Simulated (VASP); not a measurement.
# ScB2 (Fd-3m) in VASP: settings compared

ScB2 is run at these levels: BLYP+D3(BJ), LDA, PBEsol; tasks: single point, relaxation of cell and atoms.

All numbers are computed with VASP 6.6.1; they aren't measurements. Logs are shortened: lines on timing, memory, paths and dates and some standing lists are left out, and cuts for length are marked.

### 1 The cell of the first run

Symmetry: Fd-3m, No. 227, cubic system. Conventional cell: a = 6.027 Å, b = 6.027 Å, c = 6.027 Å, α = 90.00°, β = 90.00°, γ = 90.00°. Sc (site symmetry -43m) has 12 B at 2.50 Å and 4 Sc at 2.61 Å within 3.3 Å. Within 2.8 Å of B (site symmetry -3m) lie 6 B at 2.13 Å and 6 Sc at 2.50 Å.

### 2 Single point, BLYP+D3(BJ)

INCAR reads:

```
SYSTEM = ScB2
PREC = Accurate ; ENCUT = 520
EDIFF = 1E-6 ; ISMEAR = -1
SIGMA = 0.1 ; LREAL = .FALSE.
LASPH = .TRUE. ; NELM = 100
ALGO = Normal ; ISIF = 2
LWAVE = .FALSE. ; LCHARG = .FALSE.
GGA = B5 ; ALDAX = 1.0
AGGAX = 1.0 ; AGGAC = 1.0
ALDAC = 0.0 ; IVDW = 12
VDW_S6 = 1.0 ; VDW_S8 = 2.6996
VDW_A1 = 0.4298 ; VDW_A2 = 4.2359
NBANDS = 26
```

KPOINTS reads:

```
regular mesh
0
G
  6 6 6
  0 0 0
```

POSCAR reads:

```
ScB2
1.0
    0.0000000000      3.0133734195      3.0133734195
    3.0133734195      0.0000000000      3.0133734195
    3.0133734195      3.0133734195      0.0000000000
Sc B
2 4
Direct
    0.2500000000      0.2500000000      0.2500000000
    0.0000000000      0.0000000000      0.0000000000
    0.6250000000      0.6250000000      0.6250000000
    0.1250000000      0.6250000000      0.6250000000
    0.6250000000      0.1250000000      0.6250000000
    0.6250000000      0.6250000000      0.1250000000
```

Potentials or basis: VASP PAW PBE potentials, release 64 (Sc_sv, B).

Launch:

```bash
cat potpaw_PBE.64/Sc_sv/POTCAR potpaw_PBE.64/B/POTCAR > POTCAR
mpirun -np 1 vasp_std > vasp.out
```

OUTCAR:

```text
SYSTEM = ScB2
   PREC = Accurate
   ENCUT = 520
   EDIFF = 1E-6
   ISMEAR = -1
   LREAL = .FALSE.
   LASPH = .TRUE.
   NELM = 100
   ISIF = 2
   GGA = B5
   IVDW = 12
 IVDW          = 12

 ion  position               nearest neighbor table
   1  0.250  0.250  0.250-   4 2.50   5 2.50   6 2.50   3 2.50   4 2.50   5 2.50   4 2.50   6 2.50
                             5 2.50   6 2.50   3 2.50   3 2.50   2 2.61   2 2.61   2 2.61   2 2.61
   2  0.000  0.000  0.000-   5 2.50   6 2.50   4 2.50   6 2.50   3 2.50   4 2.50   5 2.50   4 2.50
                             5 2.50   6 2.50   3 2.50   3 2.50   1 2.61   1 2.61   1 2.61   1 2.61
   3  0.625  0.625  0.625-   4 2.13   5 2.13   6 2.13   6 2.13   5 2.13   4 2.13   2 2.50   1 2.50
                             2 2.50   1 2.50   2 2.50   1 2.50
   4  0.125  0.625  0.625-   3 2.13   6 2.13   5 2.13   3 2.13   5 2.13   6 2.13   1 2.50   2 2.50
                             1 2.50   2 2.50   1 2.50   2 2.50
   5  0.625  0.125  0.625-   3 2.13   6 2.13   3 2.13   4 2.13   6 2.13   4 2.13   1 2.50   1 2.50
                             2 2.50   1 2.50   2 2.50   2 2.50
   6  0.625  0.625  0.125-   3 2.13   3 2.13   4 2.13   5 2.13   5 2.13   4 2.13   1 2.50   2 2.50
                             2 2.50   1 2.50   2 2.50   1 2.50

  LATTYP: Found a face centered cubic cell.
 ALAT       =     6.0267468390

  Lattice vectors:

 A1 = (   0.0000000000,   3.0133734195,   3.0133734195)
 A2 = (   3.0133734195,   0.0000000000,   3.0133734195)
 A3 = (   3.0133734195,   3.0133734195,   0.0000000000)

Analysis of symmetry for initial positions (statically):
=====================================================================
 Subroutine PRICEL returns:
 Original cell was already a primitive cell.

 Routine SETGRP: Setting up the symmetry group for a
 face centered cubic supercell.

 Subroutine GETGRP returns: Found 48 space group operations
 (whereof 24 operations were pure point group operations)
 out of a pool of 48 trial point group operations.

The static configuration has the point symmetry T_d .
 The point group associated with its full space group is O_h .

Analysis of symmetry for dynamics (positions and initial velocities):
=====================================================================
 Subroutine PRICEL returns:
 Original cell was already a primitive cell.

 Routine SETGRP: Setting up the symmetry group for a
 face centered cubic supercell.

 Subroutine GETGRP returns: Found 48 space group operations
 (whereof 24 operations were pure point group operations)
 out of a pool of 48 trial point group operations.

The dynamic configuration has the point symmetry T_d .
 The point group associated with its full space group is O_h .

 Subroutine INISYM returns: Found 48 space group operations
 (whereof 24 operations are pure point group operations),
 and found     1 'primitive' translations

----------------------------------------------------------------------------------------

                                     Primitive cell

  volume of cell :      54.7254

  direct lattice vectors                    reciprocal lattice vectors
     0.000000000  3.013373420  3.013373420    -0.165926996  0.165926996  0.165926996
     3.013373420  0.000000000  3.013373420     0.165926996 -0.165926996  0.165926996
     3.013373420  3.013373420  0.000000000     0.165926996  0.165926996 -0.165926996

  length of vectors
     4.261553558  4.261553558  4.261553558     0.287393988  0.287393988  0.287393988

  position of ions in fractional coordinates (direct lattice)
     0.250000000  0.250000000  0.250000000
     0.000000000  0.000000000  0.000000000
     0.625000000  0.625000000  0.625000000
     0.125000000  0.625000000  0.625000000
     0.625000000  0.125000000  0.625000000
     0.625000000  0.625000000  0.125000000

  ion indices of the primitive-cell ions
   primitive index   ion index
                 1           1
                 2           2
                 3           3
                 4           4
                 5           5
                 6           6

----------------------------------------------------------------------------------------

 KPOINTS: regular mesh

Automatic generation of k-mesh.
 Grid dimensions read from file:
 generate k-points for:    6    6    6

 Generating k-lattice:

  Cartesian coordinates                     Fractional coordinates (reciprocal lattice)
    -0.027654499  0.027654499  0.027654499     0.166666667  0.000000000  0.000000000
     0.027654499 -0.027654499  0.027654499     0.000000000  0.166666667  0.000000000
     0.027654499  0.027654499 -0.027654499     0.000000000  0.000000000  0.166666667

  Length of vectors
     0.047898998  0.047898998  0.047898998

  Shift w.r.t. Gamma in fractional coordinates (k-lattice)
     0.000000000  0.000000000  0.000000000

 Subroutine IBZKPT returns following result:
 ===========================================

 Found     16 irreducible k-points:

 Following reciprocal coordinates:
            Coordinates               Weight
  0.000000  0.000000  0.000000      1.000000
  0.166667  0.000000  0.000000      8.000000
  0.333333  0.000000  0.000000      8.000000
  0.500000  0.000000  0.000000      4.000000
  0.166667  0.166667  0.000000      6.000000
  0.333333  0.166667  0.000000     24.000000
[... 8 lines left out ...]
 -0.333333  0.333333  0.166667     24.000000
 -0.333333  0.500000  0.166667     12.000000
   k-points           NKPTS =     16   k-points in BZ     NKDIM =     16   number of bands    NBANDS=     26
   number of dos      NEDOS =    301   number of ions     NIONS =      6
   total plane-waves  NPLWV =  32768
   dimension x,y,z NGX =    32 NGY =   32 NGZ =   32
   dimension x,y,z NGXF=    64 NGYF=   64 NGZF=   64
   ions per type =               2   4
   NGX,Y,Z   is equivalent  to a cutoff of  12.48, 12.48, 12.48 a.u.
   NGXF,Y,Z  is equivalent  to a cutoff of  24.97, 24.97, 24.97 a.u.
 SYSTEM =  ScB2
   PREC   = accura    normal or accurate (medium, high low for compatibility)
   ISTART =      0    job   : 0-new  1-cont  2-samecut
   ICHARG =      2    charge: 1-file 2-atom 10-const
   ISPIN  =      1    spin polarized calculation?
   LNONCOLLINEAR =      F non collinear calculations
   LSORBIT =      F    spin-orbit coupling
   LASPH  =      T    aspherical Exc in radial PAW
   ENCUT  =  520.0 eV  38.22 Ry    6.18 a.u.   7.92  7.92  7.92*2*pi/ulx,y,z
   NELM   =    100;   NELMIN=  2; NELMDL= -5     # of ELM steps
   EDIFF  = 0.1E-05   stopping-criterion for ELM
   LREAL  =      F    real-space projection
[... 7 lines left out ...]
   TEBEG  =    0.0;   TEEND  =   0.0 temperature during run
   PSTRESS=    0.0 pullay stress
   NELECT =      34.0000    total number of electrons
   NUPDOWN=      -1.0000    fix difference up-down
   EMIN   =  10.00;   EMAX   =-10.00  energy-range for DOS
   EFERMI =   0.00;   METHOD = LEGACY
   ISMEAR =    -1;   SIGMA  =   0.10  broadening in eV -4-tet -1-fermi 0-gaus
   EFERMI_NEDOS =   21; number of points for ismear=-14 and -15
   IALGO  =     38    algorithm
   IMIX   =      4    mixing-type and parameters
     AMIX     =   0.40;   BMIX     =  1.00
     AMIX_MAG =   1.60;   BMIX_MAG =  1.00
  volume/ion in A,a.u.               =       9.12        61.55
  Fermi-wavevector in a.u.,A,eV,Ry     =   1.396920  2.639796 26.550209  1.951385
  Thomas-Fermi vector in A             =   2.520227
   LORBIT       =      0    0 simple, 1 ext, 2 COOP (PROOUT), +10 PAW based schemes
   GGA     = B5    functional components
   LHFCALC =     F    Hartree Fock is set to
   AEXX    =    0.0000 exact exchange contribution
   IVDW    =    12    specifies the selected vdW correction
   LEPSILON=     F    determine dielectric tensor
   LRPA    =     F    only Hartree local field effects (RPA)
 non-spin polarized calculation
  energy-cutoff  :      520.00
  volume of cell :       54.73
 maximum number of plane-waves:      1488
   NGX = 15   NGY = 15   NGZ = 15

 number of electron      34.0000000 magnetization

 Free energy of the ion-electron system (eV)
  ---------------------------------------------------
  ext. energy  EPLUGINS =         0.00000000
  ---------------------------------------------------
  free energy    TOTEN  =       -33.46380035 eV

  energy without entropy =      -33.40306530  energy(sigma->0) =      -33.43343283

 E-fermi :   7.9430     XC(G=0): -11.8712

 val. band max:        7.8708593963   @ k =   0.3333   0.3333   0.0000
 cond. band min:       8.1225444242   @ k =   0.3333   0.1667   0.0000
 fundamental gap:      0.2516850279
 Fermi energy:         7.9429652730

 k-point     1 :       0.0000    0.0000    0.0000
  band No.  band energies     occupation
      1     -40.4014      2.00000
      2     -39.8974      2.00000
      3     -19.4389      2.00000
      4     -19.4389      2.00000
      5     -19.4389      2.00000
      6     -18.7522      2.00000
[... 18 lines left out ...]
     25      14.8297      0.00000
     26      14.8304      0.00000

 k-point     2 :       0.1667    0.0000    0.0000
  band No.  band energies     occupation
      1     -40.3768      2.00000
      2     -39.9225      2.00000
      3     -19.4727      2.00000
      4     -19.4727      2.00000
      5     -19.4642      2.00000
      6     -18.7438      2.00000
[... 18 lines left out ...]
     25      14.1365      0.00000
     26      14.1371      0.00000

 k-point     3 :       0.3333    0.0000    0.0000
  band No.  band energies     occupation
      1     -40.3169      2.00000
      2     -39.9836      2.00000
      3     -19.5324      2.00000
      4     -19.5324      2.00000
      5     -19.5173      2.00000
      6     -18.7230      2.00000
[... 18 lines left out ...]
     25      13.2213      0.00000
     26      13.2549      0.00000

 k-point     4 :       0.5000    0.0000    0.0000
  band No.  band energies     occupation
      1     -40.2764      2.00000
      2     -40.0245      2.00000
      3     -19.5593      2.00000
      4     -19.5593      2.00000
      5     -19.5448      2.00000
      6     -18.7109      2.00000
[... 18 lines left out ...]
     25      13.0678      0.00000
     26      13.0707      0.00000

 k-point     5 :       0.1667    0.1667    0.0000
  band No.  band energies     occupation
      1     -40.3680      2.00000
      2     -39.9316      2.00000
      3     -19.5129      2.00000
      4     -19.5129      2.00000
      5     -19.3999      2.00000
      6     -18.8116      2.00000
[... 18 lines left out ...]
     25      13.6634      0.00000
     26      13.7459      0.00000

 k-point     6 :       0.3333    0.1667    0.0000
  band No.  band energies     occupation
      1     -40.3169      2.00000
      2     -39.9836      2.00000
      3     -19.5917      2.00000
      4     -19.5717      2.00000
      5     -19.3815      2.00000
      6     -18.8433      2.00000
[... 195 lines left out ...]
 k-point    13 :       0.5000    0.5000    0.0000
  band No.  band energies     occupation
      1     -40.1508      2.00000
      2     -40.1508      2.00000
      3     -19.6818      2.00000
      4     -19.6818      2.00000
      5     -19.1336      2.00000
      6     -19.1336      2.00000
[... 18 lines left out ...]
     25      14.3143      0.00000
     26      14.3146      0.00000

 k-point    14 :       0.5000    0.3333    0.1667
  band No.  band energies     occupation
      1     -40.2597      2.00000
      2     -40.0415      2.00000
      3     -19.6744      2.00000
      4     -19.6113      2.00000
      5     -19.3114      2.00000
      6     -18.9173      2.00000
[... 18 lines left out ...]
     25      13.2934      0.00000
     26      14.0110      0.00000

 k-point    15 :      -0.3333    0.3333    0.1667
  band No.  band energies     occupation
      1     -40.2137      2.00000
      2     -40.0878      2.00000
      3     -19.7075      2.00000
      4     -19.6382      2.00000
      5     -19.2643      2.00000
      6     -18.9603      2.00000
[... 18 lines left out ...]
     25      13.1182      0.00000
     26      13.7902      0.00000

 k-point    16 :      -0.3333    0.5000    0.1667
  band No.  band energies     occupation
      1     -40.1508      2.00000
      2     -40.1508      2.00000
      3     -19.6905      2.00000
      4     -19.6905      2.00000
      5     -19.1181      2.00000
      6     -19.1181      2.00000
[... 18 lines left out ...]
     25      13.6697      0.00000
     26      13.6813      0.00000

------------------------ aborting loop because EDIFF is reached ----------------------------------------

 Edisp (eV)   -5.11701

 E8    (eV) :    -3.7048

  FORCE on cell =-STRESS in cart. coord.  units (eV):
  Direction    XX          YY          ZZ          XY          YZ          ZX
  --------------------------------------------------------------------------------------
  -------------------------------------------------------------------------------------
  Total       0.24469     0.24469     0.24469     0.00000     0.00000     0.00000
  in kB       7.16373     7.16373     7.16373     0.00000     0.00000     0.00000
  external pressure =        7.16 kB  Pullay stress =        0.00 kB

 VOLUME and BASIS-vectors are now :
 -----------------------------------------------------------------------------
  energy-cutoff  :      520.00
  volume of cell :       54.73
      direct lattice vectors                 reciprocal lattice vectors
     0.000000000  3.013373420  3.013373420    -0.165926996  0.165926996  0.165926996
     3.013373420  0.000000000  3.013373420     0.165926996 -0.165926996  0.165926996
     3.013373420  3.013373420  0.000000000     0.165926996  0.165926996 -0.165926996

 POSITION                                       TOTAL-FORCE (eV/Angst)
 -----------------------------------------------------------------------------------
      1.50669      1.50669      1.50669         0.000000     -0.000000      0.000000
      0.00000      0.00000      0.00000        -0.000000      0.000000     -0.000000
      3.76672      3.76672      3.76672         0.000000      0.000000     -0.000000
      3.76672      2.26003      2.26003         0.000000     -0.000000     -0.000000
      2.26003      3.76672      2.26003         0.000000     -0.000000     -0.000000
      2.26003      2.26003      3.76672         0.000000      0.000000     -0.000000
 -----------------------------------------------------------------------------------
    total drift:                               -0.000000      0.000000      0.000000

  FREE ENERGIE OF THE ION-ELECTRON SYSTEM (eV)
  ---------------------------------------------------
  free  energy   TOTEN  =       -38.5808118420 eV

  energy  without entropy=      -38.5200767971  energy(sigma->0) =      -38.55044432
```

Run time: 38 s. Hardware: 1 thread of Intel Xeon 8259CL, shared host; peak memory 0.19 GiB.

Results:

```
Free energy                : -38.5808 eV
Pressure                   : 0.7 GPa
Band gap on the k mesh     : zero (bands 17 and 18 overlap by 4.22 eV)
Dispersion energy per atom : -0.853 eV
```

Caveat: the PAW data sets were made with another functional, which shifts forces and pressure a little.

### 3 Single point, LDA

This run uses another cell than the first one, of 9.06 Å³/atom.

INCAR reads:

```
ALGO     = Normal         # electronic algorithm
EDIFF    = 1E-7           # SCF threshold, eV
ENCUT    = 520            # plane-wave cutoff, eV
GGA      = CA             # functional
ISIF     = 2              # what is computed and relaxed
ISMEAR   = -1             # smearing method
LASPH    = True           # aspherical terms in the spheres
LCHARG   = False          # write CHGCAR
LREAL    = False          # projectors in reciprocal space
LWAVE    = False          # write WAVECAR
NBANDS   = 26             # bands
NELM     = 60             # most SCF steps
PREC     = Accurate       # precision mode
SIGMA    = 0.1            # smearing width, eV
```

KPOINTS reads:

```
k-points
0
Gamma
  6 6 6
```

POSCAR: that of step 2 with these lines changed.

```diff
@@ -2,5 +2,5 @@
 1.0
-    0.0000000000      3.0133734195      3.0133734195
-    3.0133734195      0.0000000000      3.0133734195
-    3.0133734195      3.0133734195      0.0000000000
+    0.0000000000      3.0067206522      3.0067206522
+    3.0067206522      0.0000000000      3.0067206522
+    3.0067206522      3.0067206522      0.0000000000
 Sc B
```

Potentials or basis: VASP PAW LDA potentials, release 64 (Sc_sv, B).

Launch:

```bash
cat potpaw_LDA.64/Sc_sv/POTCAR potpaw_LDA.64/B/POTCAR > POTCAR
mpirun -np 1 vasp_std > vasp.out
```

Run time: 22 s. Hardware: 1 thread of Intel Xeon 8259CL, shared host; peak memory 0.16 GiB.

Results (log left out):

| Item | Value |
| --- | --- |
| Free energy | -43.5446 eV |
| Pressure | 0.9 GPa |
| Band gap on the k mesh | zero (bands 17 and 18 overlap by 4.12 eV) |

Levels at points of the mesh, in eV from the Fermi level:
```tsv
k point	band 14	band 15	band 16	band 17	band 18	band 19	band 20	band 21
(0.00, 0.00, 0.00)	-3.79	-3.79	-2.92	-2.92	-2.92	4.34	4.34	4.34
(0.50, 0.00, 0.00)	-3.01	-3.01	-0.25	-0.25	0.86	3.30	3.30	3.94
(0.50, 0.50, 0.00)	-4.52	-0.33	-0.33	1.20	1.20	1.39	1.39	1.47
```

(Continued in part 2 of 2.)

The gap in the log of VASP goes by the Fermi energy; the results here count the filled bands.